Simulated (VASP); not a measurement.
**Core-hole spectrum of MgSe**

Wanted: the near-edge structure of MgSe. The cell has space group Fm-3m. The start is a cell from a database of measured crystal structures.

Method: LDA; plane waves and PAW (Mg, Se, Mg), in the first sound run; inputs show where later runs differ, in VASP 6.6.1.

The database entry behind the starting cell differs from later determinations by our own check (0.1 to 0.3 % short, probably kX units), so it need not match the best structure at ambient conditions.

## (1) Set-up

Symmetry: Fm-3m, No. 225, cubic system. Conventional cell: a = 5.451 Å, b = 5.451 Å, c = 5.451 Å, α = 90.00°, β = 90.00°, γ = 90.00°. Mg has 6 Se at 2.73 Å nearest. Se has 6 Mg at 2.73 Å nearest. Farther neighbours and most contacts between anions are not listed.

## (2) Supercell without a hole

The cell without a hole gives, with ICORELEVEL = 1, the Kohn-Sham core levels of the initial state. It is a supercell, which puts a hole 5.5 Å from its nearest image.

Contents of INCAR:

```
SYSTEM = MgSe
PREC = Accurate
ENCUT = 400
EDIFF = 1E-05
NELM = 100
ISMEAR = 0
SIGMA = 0.05
LREAL = .FALSE.
ALGO = Normal
GGA = CA
NBANDS = 24
LWAVE = .FALSE.
LCHARG = .FALSE.
KPAR = 8
ICORELEVEL = 1
```

Contents of POSCAR:

```
MgSe
1.0
    0.0000000000     -5.4510000000      0.0000000000
   -5.4510000000      0.0000000000      0.0000000000
    0.0000000000      0.0000000000     -5.4510000000
Mg Se Mg
1 4 3
Direct
    0.5000000000      0.0000000000      0.5000000000
    0.0000000000      0.5000000000      0.0000000000
    0.5000000000      0.0000000000      0.0000000000
    0.0000000000      0.0000000000      0.5000000000
    0.5000000000      0.5000000000      0.5000000000
    0.0000000000      0.5000000000      0.5000000000
    0.5000000000      0.5000000000      0.0000000000
    0.0000000000      0.0000000000      0.0000000000
```

Contents of KPOINTS:

```
Automatic mesh
0
Gamma
4 4 4
0 0 0
```

Potentials, in the order of the species: Mg, Se and Mg (PBE family, release 64).

On the command line:

```bash
> mpirun -np 8 vasp_std
```

Log:

```text
[banner, memory and clock lines left out]
running    8 mpi-ranks, on    1 nodes
 distrk:  each k-point on    1 cores,    8 groups
 distr:  one band on    1 cores,    1 groups

 POSCAR found type information on POSCAR MgSeMg
 POSCAR found :  3 types and       8 ions
|                                                                             |
|           W    W    AA    RRRRR   N    N  II  N    N   GGGG   !!!           |
|           W    W   A  A   R    R  NN   N  II  NN   N  G    G  !!!           |
|           W    W  A    A  R    R  N N  N  II  N N  N  G       !!!           |
|           W WW W  AAAAAA  RRRRR   N  N N  II  N  N N  G  GGG   !            |
|           WW  WW  A    A  R   R   N   NN  II  N   NN  G    G                |
|           W    W  A    A  R    R  N    N  II  N    N   GGGG   !!!           |
|                                                                             |
|     For optimal performance we recommend to set                             |
|       NCORE = 2 up to number-of-cores-per-socket                            |
|     NCORE specifies how many cores store one orbital (NPAR=cpu/NCORE).      |
|     This setting can greatly improve the performance of VASP for DFT.       |
|     The default, NCORE=1 might be grossly inefficient on modern             |
|     multi-core architectures or massively parallel machines. Do your        |
|     Unfortunately you need to use the default for GW and RPA                |
|     calculations (for HF NCORE is supported but not extensively tested      |
|     yet).                                                                   |
|                                                                             |

|                                                                             |
|               ----> ADVICE to this user running VASP <----                  |
|                                                                             |
|     You enforced a specific xc type in the INCAR file but a different       |
|     [... a line on the potential file left out ...]
|     I HOPE YOU KNOW WHAT YOU ARE DOING!                                     |
|                                                                             |

 LDA part: xc-table for (Slater(with rela. corr.)+CA(PZ))
 , standard interpolation
 POSCAR, INCAR and KPOINTS ok, starting setup
 FFT: planning ... GRIDC
 FFT: planning ... GRID_SOFT
 FFT: planning ... GRID
 WAVECAR not read
 entering main loop
       N       E                     dE             d eps       ncg     rms          rms(c)
DAV:   1     0.110973155184E+03    0.11097E+03   -0.10475E+04   480   0.882E+02
DAV:   2    -0.254128244584E+02   -0.13639E+03   -0.12837E+03   672   0.152E+02
DAV:   3    -0.354328377577E+02   -0.10020E+02   -0.99867E+01   608   0.451E+01
DAV:   4    -0.355341809646E+02   -0.10134E+00   -0.10133E+00   560   0.538E+00
DAV:   5    -0.355351954207E+02   -0.10145E-02   -0.10143E-02   600   0.555E-01    0.569E+00
DAV:   6    -0.343866363387E+02    0.11486E+01   -0.18551E+00   528   0.481E+00    0.351E+00
DAV:   7    -0.341899513560E+02    0.19668E+00   -0.65708E-01   520   0.290E+00    0.164E+00
DAV:   8    -0.341775324725E+02    0.12419E-01   -0.25772E-02   520   0.743E-01    0.228E-01
DAV:   9    -0.341773942394E+02    0.13823E-03   -0.38228E-04   568   0.992E-02    0.159E-01
DAV:  10    -0.341773131388E+02    0.81101E-04   -0.36812E-04   568   0.690E-02    0.326E-02
DAV:  11    -0.341773093109E+02    0.38279E-05   -0.75175E-06   328   0.138E-02
   1 F= -.34177309E+02 E0= -.34177309E+02  d E =-.189148E-13
```

Wall time 6.4 s (8 MPI ranks of AMD EPYC 7R43, shared host); peak memory 1.3 GiB; 45 s of CPU time.

The logs omit lines about the potential files and the build; timing stands in the text.

OUTCAR, selected parts (step 2):

```text
ion  position               nearest neighbor table
   1  0.500  0.000  0.500-   3 2.73   4 2.73   5 2.73   3 2.73   5 2.73   4 2.73
   2  0.000  0.500  0.000-   6 2.73   7 2.73   8 2.73   6 2.73   8 2.73   7 2.73
   3  0.500  0.000  0.000-   1 2.73   7 2.73   8 2.73   1 2.73   7 2.73   8 2.73
   4  0.000  0.000  0.500-   1 2.73   6 2.73   8 2.73   8 2.73   6 2.73   1 2.73
   5  0.500  0.500  0.500-   1 2.73   6 2.73   7 2.73   7 2.73   1 2.73   6 2.73
   6  0.000  0.500  0.500-   2 2.73   4 2.73   5 2.73   2 2.73   4 2.73   5 2.73
   7  0.500  0.500  0.000-   2 2.73   3 2.73   5 2.73   5 2.73   3 2.73   2 2.73
   8  0.000  0.000  0.000-   2 2.73   3 2.73   4 2.73   4 2.73   2 2.73   3 2.73

  LATTYP: Found a simple cubic cell.
 ALAT       =     5.4510000000

 Subroutine GETGRP returns: Found 48 space group operations
 (whereof 16 operations were pure point group operations)

The static configuration has the point symmetry D_4h.
 The point group associated with its full space group is O_h .

 Found     10 irreducible k-points:

   k-points           NKPTS =     10   k-points in BZ     NKDIM =     10   number of bands    NBANDS=     24

   dimension x,y,z NGX =    36 NGY =   36 NGZ =   36
   dimension x,y,z NGXF=    72 NGYF=   72 NGZF=   72

   ENCUT  =  400.0 eV  29.40 Ry    5.42 a.u.   8.89  8.89  8.89*2*pi/ulx,y,z

   NELECT =      32.0000    total number of electrons

 k-points in reciprocal lattice and weights: Automatic mesh
   0.00000000  0.00000000  0.00000000       0.016
   0.25000000  0.00000000  0.00000000       0.094
   0.50000000  0.00000000  0.00000000       0.047
   0.25000000  0.25000000  0.00000000       0.188
   0.50000000  0.25000000  0.00000000       0.188
   0.50000000  0.50000000  0.00000000       0.047
   0.25000000  0.25000000  0.25000000       0.125
   0.50000000  0.25000000  0.25000000       0.188
   0.50000000  0.50000000  0.25000000       0.094
   0.50000000  0.50000000  0.50000000       0.016

 the core state eigenenergies are
   1-  1s  -1252.0077  2s    -72.1514  2p    -38.9067
   2-  1s -12492.7227  2s  -1596.3224  2p  -1402.6573  3s   -203.1150  3p   -142.5906
       3d    -42.7948
   3-  1s -12492.7225  2s  -1596.3222  2p  -1402.6572  3s   -203.1149  3p   -142.5905
       3d    -42.7947
   4-  1s -12492.7225  2s  -1596.3222  2p  -1402.6572  3s   -203.1149  3p   -142.5905
       3d    -42.7947
   5-  1s -12492.7225  2s  -1596.3222  2p  -1402.6572  3s   -203.1149  3p   -142.5905
       3d    -42.7947
   6-  1s  -1252.0077  2s    -72.1514  2p    -38.9067
   7-  1s  -1252.0077  2s    -72.1514  2p    -38.9067
   8-  1s  -1252.0077  2s    -72.1514  2p    -38.9067

 E-fermi :   3.2419

 k-point     1 :       0.0000    0.0000    0.0000
  band No.  band energies     occupation
    ...
     12       1.1911      2.00000
     13       1.1911      2.00000
     14       2.9921      2.00000
     15       2.9921      2.00000
     16       2.9921      2.00000
     17       4.6546      0.00000
     18       4.6546      0.00000
     19       4.6546      0.00000
     20       5.4094      0.00000
     21       6.8691      0.00000
    ...

 k-point     2 :       0.2500    0.0000    0.0000
  band No.  band energies     occupation
    ...
     12       1.3913      2.00000
     13       1.3913      2.00000
     14       1.7710      2.00000
     15       2.6345      2.00000
     16       2.6345      2.00000
     17       5.2935      0.00000
     18       5.7901      0.00000
     19       5.7901      0.00000
     20       6.8174      0.00000
     21       7.1623      0.00000
    ...

 k-point     3 :       0.5000    0.0000    0.0000
  band No.  band energies     occupation
    ...
     12       0.3983      2.00000
     13       1.9411      2.00000
     14       1.9411      2.00000
     15       1.9411      2.00000
     16       1.9411      2.00000
     17       6.9212      0.00000
     18       6.9212      0.00000
     19       7.4280      0.00000
     20       7.4280      0.00000
     21       8.0243      0.00000
    ...

  Total       -1.9995710     -1.9995710     -1.9995710      0.0000000     -0.0000000     -0.0000000
  in kB      -19.7796616    -19.7796616    -19.7796616      0.0000000     -0.0000000     -0.0000000
  external PRESSURE =     -19.7796616 kB  Pullay stress =       0.0000000 kB

  energy-cutoff  :      400.00
  volume of cell :      161.97
      direct lattice vectors                 reciprocal lattice vectors
     0.000000000 -5.451000000  0.000000000     0.000000000 -0.183452578  0.000000000
    -5.451000000  0.000000000  0.000000000    -0.183452578  0.000000000  0.000000000
     0.000000000  0.000000000 -5.451000000     0.000000000  0.000000000 -0.183452578

 POSITION                                       TOTAL-FORCE (eV/Angst)
 -----------------------------------------------------------------------------------
      0.00000     -2.72550     -2.72550         0.000000      0.000000      0.000000
     -2.72550      0.00000      0.00000         0.000000      0.000000      0.000000
      0.00000     -2.72550      0.00000         0.000000      0.000000      0.000000
      0.00000      0.00000     -2.72550         0.000000      0.000000      0.000000
     -2.72550     -2.72550     -2.72550         0.000000      0.000000      0.000000
     -2.72550      0.00000     -2.72550         0.000000      0.000000      0.000000
     -2.72550     -2.72550      0.00000         0.000000      0.000000      0.000000
      0.00000      0.00000      0.00000         0.000000      0.000000      0.000000
 -----------------------------------------------------------------------------------
    total drift:                               -0.000000      0.000000      0.000000

  FREE ENERGIE OF THE ION-ELECTRON SYSTEM (eV)
  ---------------------------------------------------
  free  energy   TOTEN  =       -34.1773093109 eV

  energy  without entropy=      -34.1773093109  energy(sigma->0) =      -34.17730931

[... 3 further parts left out ...]
```

These are scalar-relativistic Kohn-Sham levels of the ground state, with no core hole, so they are not binding energies. The PAW data sets were made with PBE, though LDA sets exist; this is a small mismatch.

Numbers from this step:

```
free energy (TOTEN) : -34.18 eV
Fermi energy        : 3.242 eV
pressure            : -1.978 GPa
```

The two shallowest core shells; atoms whose shallowest level rounds to another's at 0.01 eV are left out. Core levels, by row:

```
atom  shell  level below the valence-band top (eV)
 Mg1     2s                                  75.14
 Mg1     2p                                   41.9
 Se2     3p                                  145.6
 Se2     3d                                  45.79
```

## (3) K edge, Wyckoff site Mg a, full hole

This step: supercell core-hole method, LDA, full hole; plane waves and PAW (Mg, Se, Mg) (VASP 6.6.1).

One core electron is taken from the first atom, which POSCAR lists as a species of its own, and NELECT stays that of the neutral valence shell, so the cell is charged against a background. NBANDS covers the range above the edge. The first density still holds the charge taken from the core, which is what the BRMIX lines of the log report.

Contents of INCAR:

```
SYSTEM = MgSe
PREC = Accurate
ENCUT = 400
EDIFF = 1E-06
NELM = 100
ISMEAR = 0
SIGMA = 0.05
LREAL = .FALSE.
ALGO = Normal
GGA = CA
NBANDS = 112
LWAVE = .FALSE.
LCHARG = .FALSE.
KPAR = 8
ICORELEVEL = 2
CLNT = 1
CLN = 1
CLL = 0
CLZ = 1
CH_LSPEC = .TRUE.
CH_NEDOS = 1500
CH_SIGMA = 0.5
NELECT = 32
```

POSCAR is that of step 2.

KPOINTS is that of step 2.

On the command line:

```bash
> mpirun -np 8 vasp_std
```

Log:

```text
[banner, memory and clock lines left out]
running    8 mpi-ranks, on    1 nodes
 distrk:  each k-point on    1 cores,    8 groups
 distr:  one band on    1 cores,    1 groups

 POSCAR found type information on POSCAR MgSeMg
 POSCAR found :  3 types and       8 ions
 [... a notice as in an earlier step ...]

 [... a notice as in an earlier step ...]

 LDA part: xc-table for (Slater(with rela. corr.)+CA(PZ))
 , standard interpolation
 POSCAR, INCAR and KPOINTS ok, starting setup
 FFT: planning ... GRIDC
 FFT: planning ... GRID_SOFT
 FFT: planning ... GRID
 WAVECAR not read
 entering main loop
       N       E                     dE             d eps       ncg     rms          rms(c)
DAV:   1     0.173758666494E+03    0.17376E+03   -0.72386E+03  2248   0.190E+02
DAV:   2     0.427620759918E+02   -0.13100E+03   -0.11997E+03  2768   0.584E+01
DAV:   3     0.362869834286E+02   -0.64751E+01   -0.63503E+01  2672   0.124E+01
DAV:   4     0.362502079996E+02   -0.36775E-01   -0.36737E-01  2760   0.891E-01
DAV:   5     0.362499761672E+02   -0.23183E-03   -0.23181E-03  2664   0.748E-02BRMIX: very serious problems
 the old and the new charge density differ
 old charge density:    33.00000 new   32.00000
BRMIX: very serious problems
 the old and the new charge density differ
 old charge density:    33.00000 new   32.00000
BRMIX: very serious problems
 the old and the new charge density differ
 old charge density:    33.00000 new   32.00000
BRMIX: very serious problems
 the old and the new charge density differ
 old charge density:    33.00000 new   32.00000
BRMIX: very serious problems
 the old and the new charge density differ
 old charge density:    33.00000 new   32.00000
BRMIX: very serious problems
 the old and the new charge density differ
 old charge density:    33.00000 new   32.00000
BRMIX: very serious problems
 the old and the new charge density differ
 old charge density:    33.00000 new   32.00000
BRMIX: very serious problems
 the old and the new charge density differ
 old charge density:    33.00000 new   32.00000
    0.648E+00
DAV:   6     0.377586851488E+02    0.15087E+01   -0.16107E+00  2624   0.151E+00    0.324E+00
DAV:   7     0.379873707761E+02    0.22869E+00   -0.95896E-02  2640   0.631E-01    0.189E+00
DAV:   8     0.380305356356E+02    0.43165E-01   -0.44819E-02  2656   0.365E-01    0.732E-01
DAV:   9     0.380336625184E+02    0.31269E-02   -0.37215E-03  2648   0.120E-01    0.107E-01
DAV:  10     0.380339003318E+02    0.23781E-03   -0.10062E-03  2608   0.468E-02    0.585E-02
DAV:  11     0.380339137410E+02    0.13409E-04   -0.46697E-05  2664   0.108E-02    0.253E-02
DAV:  12     0.380339151975E+02    0.14565E-05   -0.45660E-06  2640   0.323E-03    0.835E-03
DAV:  13     0.380339152282E+02    0.30741E-07   -0.15778E-07  1984   0.809E-04
   1 F= 0.38033915E+02 E0= 0.38036958E+02  d E =-.608566E-02
 Starting Core_Hole_Spec
 Ending Core_Hole_Spec
```

Elapsed: 26 s, on 8 MPI ranks; peak memory 1.8 GiB.

From OUTCAR (step 3):

```text
NELECT = 32

 ion  position               nearest neighbor table
   1  0.500  0.000  0.500-   3 2.73   4 2.73   5 2.73   3 2.73   5 2.73   4 2.73
   2  0.000  0.500  0.000-   6 2.73   7 2.73   8 2.73   6 2.73   8 2.73   7 2.73
   3  0.500  0.000  0.000-   1 2.73   7 2.73   8 2.73   1 2.73   7 2.73   8 2.73
   4  0.000  0.000  0.500-   1 2.73   6 2.73   8 2.73   8 2.73   6 2.73   1 2.73
   5  0.500  0.500  0.500-   1 2.73   6 2.73   7 2.73   7 2.73   1 2.73   6 2.73
   6  0.000  0.500  0.500-   2 2.73   4 2.73   5 2.73   2 2.73   4 2.73   5 2.73
   7  0.500  0.500  0.000-   2 2.73   3 2.73   5 2.73   5 2.73   3 2.73   2 2.73
   8  0.000  0.000  0.000-   2 2.73   3 2.73   4 2.73   4 2.73   2 2.73   3 2.73

 Found     10 irreducible k-points:

   k-points           NKPTS =     10   k-points in BZ     NKDIM =     10   number of bands    NBANDS=    112

 the core state eigenenergies are
   1-  1s  -1407.5841  2s   -104.1091  2p    -72.9041
   2-  1s -12492.7462  2s  -1596.2963  2p  -1402.6387  3s   -203.0062  3p   -142.4789
       3d    -42.6737
   3-  1s -12493.5116  2s  -1597.0295  2p  -1403.3769  3s   -203.6967  3p   -143.1681
       3d    -43.3571
   4-  1s -12493.5116  2s  -1597.0295  2p  -1403.3769  3s   -203.6967  3p   -143.1681
       3d    -43.3571
   5-  1s -12493.5116  2s  -1597.0295  2p  -1403.3769  3s   -203.6967  3p   -143.1681
       3d    -43.3571
   6-  1s  -1251.7404  2s    -71.8146  2p    -38.5709
   7-  1s  -1251.7404  2s    -71.8146  2p    -38.5709
   8-  1s  -1251.7404  2s    -71.8146  2p    -38.5709

 E-fermi :   2.8981

 k-point     1 :       0.0000    0.0000    0.0000
  band No.  band energies     occupation
    ...
     10       0.8249      2.00000
     11       1.1449      2.00000
     12       1.1947      2.00000
     13       1.1947      2.00000
     14       1.1947      2.00000
     15       2.9271      0.41157
     16       2.9271      0.41157
     17       2.9271      0.41157
     18       4.9456      0.00000
     19       4.9456      0.00000
    ...

 k-point     2 :       0.2500    0.0000    0.0000
  band No.  band energies     occupation
    ...
     13       1.2379      2.00000
     14       1.6814      2.00000
     15       2.5814      2.00000
     16       2.5814      2.00000
     17       2.8051      1.99149
     18       5.7537      0.00000
     19       6.0277      0.00000
     20       6.8341      0.00000
     21       7.2945      0.00000
     22       8.0972      0.00000
    ...

  Total      -14.2317310    -14.2317310    -14.2317310      0.0000000      0.0000000      0.0000000
  in kB     -140.7796121   -140.7796121   -140.7796121      0.0000000      0.0000000      0.0000000
  external PRESSURE =    -140.7796121 kB  Pullay stress =       0.0000000 kB

  FREE ENERGIE OF THE ION-ELECTRON SYSTEM (eV)
  ---------------------------------------------------
  free  energy   TOTEN  =        38.0339152282 eV

  energy  without entropy=       38.0400008915  energy(sigma->0) =       38.03695806

[... 8 parts as in an earlier step ...]

[... 4 further parts left out ...]
```

This step gave:

| Item | Value |
| --- | --- |
| free energy (TOTEN) | 38.03 eV |
| energy at zero smearing | 38.04 eV |
| Fermi energy | 2.898 eV |

The imaginary dielectric function times 10^5, xx has structure finer than the step of the table below, so its rows give means over 2 eV, whole bins alone (the curve runs from 1259 to 1304 eV). Peaks (eV: height): 1265.2: 9.65, 1267.6: 10.4, 1270.1: 9.19, 1276.7: 3.09, 1285.2: 3.39.

Smoothed further by a Gaussian, to a width of roughly 1 to 1.2 eV in all; heights scale with one over the cell volume; the energy axis is the program's own, and the fall at its high end is where NBANDS ends. Imaginary dielectric function times 10^5, xx against photon energy; means over each step:

photon energy (eV), imaginary dielectric function times 10^5, xx and a bar:
```
     1260        0.0 
     1262        0.5 ##
     1264        3.1 ############
     1266        5.5 ######################
     1268        7.6 ##############################
     1270        7.4 #############################
     1272        2.3 #########
     1274        1.2 #####
     1276        2.0 ########
     1278        2.4 #########
     1280        2.0 ########
     1282        1.9 #######
     1284        2.6 ##########
     1286        2.8 ###########
     1288        1.8 #######
     1290        1.8 #######
     1292        1.5 ######
     1294        1.0 ####
     1296        0.9 ###
     1298        0.1 
     1300        0.0
```

The smoothed xx curve reaches a tenth of its top at about 1263 eV.

(Part 1 of 2 ends here.)

[Lines on the potential files, build, host, timing and source positions are cut from VASP's logs without a mark.]

[Logs are printed without paths, hosts, clocks, repeated set-up lines and the standing remarks that a program may print on its own settings, such as how far it seeks lower states.]

[Hosts, paths, dates, database ids (printed as entryN), source tags and the programs' standing remarks are cut or masked in the printed files.]
